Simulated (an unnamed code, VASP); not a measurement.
# PtS2: VASP beside the unnamed code, part 2 of 2

Wanted: the spread between two codes on one cell, functional and k mesh. The structure shown is the start of the unnamed-code relaxation below; VASP solves that cell, so the two are compared at the walk's first step.

VASP 6.6.1 and the unnamed code.

So far. Step 3 (VASP: single point, PBEsol with D3(BJ), start cell …): The run ends at a pressure of -4.59 GPa, with forces up to 0.25 eV/Å.

### Step 6. VASP: single point, PBEsol with D3(BJ), start cell, pair 2

Level of this step: PBEsol with D3(BJ); plane waves and PAW (S, Pt) (VASP).

The same cell, functional, mesh and smearing now go to VASP, with its own data sets.

INCAR reads:

```
SYSTEM = PtS2
PREC = Accurate
ENCUT = 400
EDIFF = 1E-06
NELM = 120
ISMEAR = 1
SIGMA = 0.2
LREAL = .FALSE.
ALGO = Normal
GGA = PS
IVDW = 12
NBANDS = 17
LASPH = .TRUE.
LORBIT = 11
LWAVE = .FALSE.
LCHARG = .FALSE.
ISIF = 2
GGA_COMPAT = .FALSE.
KPAR = 2
```

POSCAR reads:

```
PtS2
1.0
    3.5935810000      0.0000000000      0.0000000000
   -1.7967900000      3.1121320000      0.0000000000
    0.0000000000      0.0000000000      4.5584310000
S Pt
2 1
Direct
    0.3333332941      0.6666667738      0.2631534842
    0.6666664276      0.3333332262      0.7368465158
    0.0000000000      0.0000000000      0.0000000000
```

KPOINTS reads:

```
Automatic mesh
0
Gamma
15 15 12
0 0 0
```

Potentials, in the order of the species: S and Pt (PBE family, release 64).

Launch:

```sh
$ mpirun -np 2 vasp_std
```

Numbers of over 12 decimals in the logs are rounded to 6 here.

What it wrote:

```text
[banner, memory and clock lines left out]
running    2 mpi-ranks, on    1 nodes
[...]
[... a notice as in an earlier step ...]

 LDA part: xc-table for (Slater+PW92), standard interpolation
 POSCAR, INCAR and KPOINTS ok, starting setup
[...]
entering main loop
       N       E                     dE             d eps       ncg     rms          rms(c)
DAV:   1     0.885018502938E+02    0.88502E+02   -0.90746E+03 10120   0.933E+02
DAV:   2    -0.144940841186E+02   -0.10300E+03   -0.99958E+02 12148   0.204E+02
DAV:   3    -0.182360150302E+02   -0.37419E+01   -0.37205E+01 12009   0.406E+01
DAV:   4    -0.182702548496E+02   -0.34240E-01   -0.34225E-01 12992   0.433E+00
[...]
DAV:  10    -0.169816961380E+02   -0.13847E-04   -0.12968E-03 11304   0.235E-01    0.812E-02
DAV:  11    -0.169817109330E+02   -0.14795E-04   -0.44242E-05 13164   0.610E-02    0.390E-02
DAV:  12    -0.169817107993E+02    0.13364E-06   -0.77066E-06 11200   0.261E-02
   1 F= -.18152724E+02 E0= -.18153436E+02  d E =0.213677E-02
```

From OUTCAR (step 6):

```text
 Edisp (eV)   -1.17101

  Total      -1.86848    -1.86848    -1.41759    -0.00000     0.00000     0.00000
  in kB     -58.72171   -58.72170   -44.55132    -0.00001     0.00000     0.00000
  external pressure =      -54.00 kB  Pullay stress =        0.00 kB

 POSITION                                       TOTAL-FORCE (eV/Angst)
 -----------------------------------------------------------------------------------
     -0.00000      2.07476      1.19957        -0.000000     -0.000000     -0.248588
      1.79679      1.03738      3.35886         0.000000      0.000000      0.248588
      0.00000      0.00000      0.00000         0.000000      0.000000      0.000000
 -----------------------------------------------------------------------------------
    total drift:                                0.000475     -0.000000     -0.000000

  FREE ENERGIE OF THE ION-ELECTRON SYSTEM (eV)
  ---------------------------------------------------
  free  energy   TOTEN  =       -18.1527236466 eV

  energy  without entropy=      -18.1548604156  energy(sigma->0) =      -18.15343590

[... 1 part as in an earlier step ...]

[... 2 further parts left out ...]
[key lines of the parts left out:]
E-fermi :   8.0752
```

The run ends at a pressure of -5.40 GPa, with forces up to 0.25 eV/Å.

### Step 7. Comparison

What differs besides the data sets and the points named for the pairs above, as far as they apply: the data sets hold 30 valence electrons in the unnamed code (on its PAW soft_1 files) and 22 in VASP. Total energies have different zeros and are not compared.

Forces (eV/Å; atoms numbered as in POSCAR):

```csv
atom,"unnamed code x, y, z","VASP x, y, z"
S1,"0.000, 0.000, -0.221","0.000, 0.000, -0.249"
S2,"0.000, 0.000, 0.221","0.000, 0.000, 0.249"
Pt3,"0.000, 0.000, 0.000","0.000, 0.000, 0.000"
```

The forces differ by 13 meV/Å r.m.s., which is 11.1 % of the r.m.s. force of 0.117 eV/Å (both taken over all components).

### Step 8. The unnamed code: relaxation, PBEsol with D3(BJ)

The two programs are compared at the cell with which this relaxation starts, whose forces are those of its first step. The cell compared in this pair holds 43.29 Å³, against 50.98 Å³ for the pair before.

The structure compared here is the start of the unnamed-code relaxation; VASP solves that cell, so the two are compared at the walk's first step.

input.yaml reads:

```yaml
crystal:
  lattice:
    - [3.4871687235, 0.0, 0.0]
    - [-1.7435843618, 3.0199767018, 0.0]
    - [0.0, 0.0, 4.1101806312]
  atoms:
    - { symbol: S, position: [0.3333333333, 0.6666666667, 0.2855542827] }
    - { symbol: S, position: [0.6666666667, 0.3333333333, 0.7144457173] }
    - { symbol: Pt, position: [0.0, 0.0, 0.0] }
kpoints:
  mp_grid: { grid: [15, 15, 12] }
hamiltonian:
  xc: pbesol
  dispersion: d3bj
  pseudopotentials: { kind: paw, paw: { folder: soft_1 }, xc_functional: pbe }
scf:
  occupations: { method: methfessel_paxton, width: 0.2 }
output:
  forces: true
  stress: true
  eigenvalues: true
relax:
  adjacent_minimum: "off"
  f_tol: 0.001
  max_steps: 60
  cell: { stress_tol: 0.01, fix: [volume] }
```

Launch:

```sh
$ dft run input.yaml --threads 4 --pin off --max-ram 10240MiB --backend cpu --events-out ev --progress --plain --runs-dir out
```

What it wrote:

```text
[...]
Crystal: 3 atoms, lattice volume = 43.285 Å³
Basis set: ecut = 420 eV, 811 PW (Γ), exchange–correlation on 48×48×60 points (8 copies of the dense FFT grid, shifted against one another)
Bands: 19, of which v1, the nominal top of the filled ones, is band 15 counted from 1 (14 counted from 0)
Symmetry: 12 space group operations
[...]
k-points: 284 of 2700
[...]
--- Relaxed structure (4 steps of the walk, 4 accepted, 2 SCFs on fresh bases) ---
[...]
cell:  # Å, volume = 43.2850 Å³
    - [3.496906, 2.8948093906464458e-11, -3.593321115833723e-19]
    - [-1.748453, 3.028409, 4.9085679281841e-19]
    - [-4.235298037819778e-19, 4.2352980377499134e-19, 4.087324]
  atoms:
    - { symbol: S, position: [0.333333, 0.666667, 0.288875] }
    - { symbol: S, position: [0.666667, 0.333333, 0.711125] }
    - { symbol: Pt, position: [0, 0, 0] }
[key lines of the parts left out:]
SCF converged after 6 iterations
Free energy (F): -14157.481025 eV
Fermi energy:    15.805712 eV
P = ⅓ Tr σ = 12.6330 GPa (126.330 kbar)
```

Elapsed: 11 s, on 4 threads of Intel Xeon Platinum 8581C at 2.10GHz (Emerald Rapids), shared host; peak memory 0.57 GiB.

### Step 9. VASP: single point, PBEsol with D3(BJ), start cell, pair 3

The same cell, functional, mesh and smearing now go to VASP, with its own data sets.

INCAR is that of step 6.

POSCAR reads:

```
PtS2
1.0
    3.4871690000      0.0000000000      0.0000000000
   -1.7435840000      3.0199770000      0.0000000000
    0.0000000000      0.0000000000      4.1101810000
S Pt
2 1
Direct
    0.3333332377      0.6666666667      0.2855543345
    0.6666664755      0.3333333333      0.7144456655
    0.0000000000      0.0000000000      0.0000000000
```

KPOINTS is that of step 6.

Launch:

```sh
$ mpirun -np 2 vasp_std
```

What it wrote:

```text
[... set-up lines as in an earlier step ...]
 entering main loop
       N       E                     dE             d eps       ncg     rms          rms(c)
DAV:   1     0.885107363752E+02    0.88511E+02   -0.93523E+03 10200   0.953E+02
DAV:   2    -0.143117960211E+02   -0.10282E+03   -0.99851E+02 12168   0.210E+02
DAV:   3    -0.177945171056E+02   -0.34827E+01   -0.34584E+01 11907   0.397E+01
DAV:   4    -0.178232051590E+02   -0.28688E-01   -0.28676E-01 12632   0.404E+00
[...]
DAV:  11    -0.166341875340E+02   -0.11093E-04   -0.51566E-05 12172   0.624E-02    0.448E-02
DAV:  12    -0.166341845571E+02    0.29769E-05   -0.16883E-05 10838   0.396E-02    0.130E-02
DAV:  13    -0.166341848487E+02   -0.29162E-06   -0.12163E-06  5544   0.784E-03
   1 F= -.18019819E+02 E0= -.18019964E+02  d E =0.434018E-03
```

From OUTCAR (step 9):

```text
 Edisp (eV)   -1.38563

  Total       3.92908     3.92908     3.56358     0.00000    -0.00000    -0.00000
  in kB     145.43337   145.43338   131.90445     0.00002    -0.00000    -0.00000
  external pressure =      140.92 kB  Pullay stress =        0.00 kB

 POSITION                                       TOTAL-FORCE (eV/Angst)
 -----------------------------------------------------------------------------------
     -0.00000      2.01332      1.17368         0.000000     -0.000000      0.233738
      1.74358      1.00666      2.93650        -0.000000      0.000000     -0.233738
      0.00000      0.00000      0.00000        -0.000000      0.000000     -0.000000
 -----------------------------------------------------------------------------------
    total drift:                                0.000450     -0.000000     -0.000000

  FREE ENERGIE OF THE ION-ELECTRON SYSTEM (eV)
  ---------------------------------------------------
  free  energy   TOTEN  =       -18.0198190428 eV

  energy  without entropy=      -18.0202530608  energy(sigma->0) =      -18.01996372

[... 1 part as in an earlier step ...]

[... 2 further parts left out ...]
[key lines of the parts left out:]
E-fermi :  10.5284
```

The run ends at a pressure of 14.09 GPa, with forces up to 0.23 eV/Å.

### Step 10. Side by side

What differs besides the data sets and the points named for the pairs above, as far as they apply: the data sets hold 30 valence electrons in the unnamed code (on its PAW soft_1 files) and 22 in VASP. Total energies have different zeros and are not compared.

Forces (eV/Å; atoms numbered as in POSCAR):

```csv
atom,"unnamed code x, y, z","VASP x, y, z"
S1,"0.000, 0.000, 0.273","0.000, 0.000, 0.234"
S2,"0.000, 0.000, -0.273","0.000, 0.000, -0.234"
Pt3,"0.000, 0.000, 0.000","0.000, 0.000, 0.000"
```

The forces differ by 18 meV/Å r.m.s., which is 16.6 % of the r.m.s. force of 0.110 eV/Å (both taken over all components).

### Step 11. Outcome

* r.m.s. force difference (single point, PBEsol with D3(BJ), start cell, pair 1): 14 meV/Å
* r.m.s. force difference (single point, PBEsol with D3(BJ), start cell, pair 2): 13 meV/Å
* r.m.s. force difference (single point, PBEsol with D3(BJ), start cell, pair 3): 18 meV/Å

What this shows: The r.m.s. force difference is 18 meV/Å (single point, PBEsol with D3(BJ), start cell, pair 3), beyond the 12 meV/Å picked in this series as the mark of a large difference. The data sets hold unlike numbers of valence electrons (30 in the unnamed code and 22 in VASP), so part of the differences may come from the potentials. What causes the difference of the single point, PBEsol with D3(BJ), start cell, pair 1 pair stays open here. What causes the difference of the single point, PBEsol with D3(BJ), start cell, pair 2 pair stays open here. What causes the difference of the single point, PBEsol with D3(BJ), start cell, pair 3 pair stays open here. 3 further pairs of this series are not shown here. Such differences can come from data sets, numerical settings and the points named under the comparisons, not from the functional's error against experiment.

[Lines on the potential files, build, host, timing and source positions are cut from VASP's logs without a mark.]

[Logs are printed without paths, hosts, clocks, repeated set-up lines and the standing remarks that a program may print on its own settings, such as how far it seeks lower states.]

[Hosts, paths, dates, database ids (printed as entryN), source tags and the programs' standing remarks are cut or masked in the printed files.]

[VASP runs that did not converge can be left out without a line of their own.]
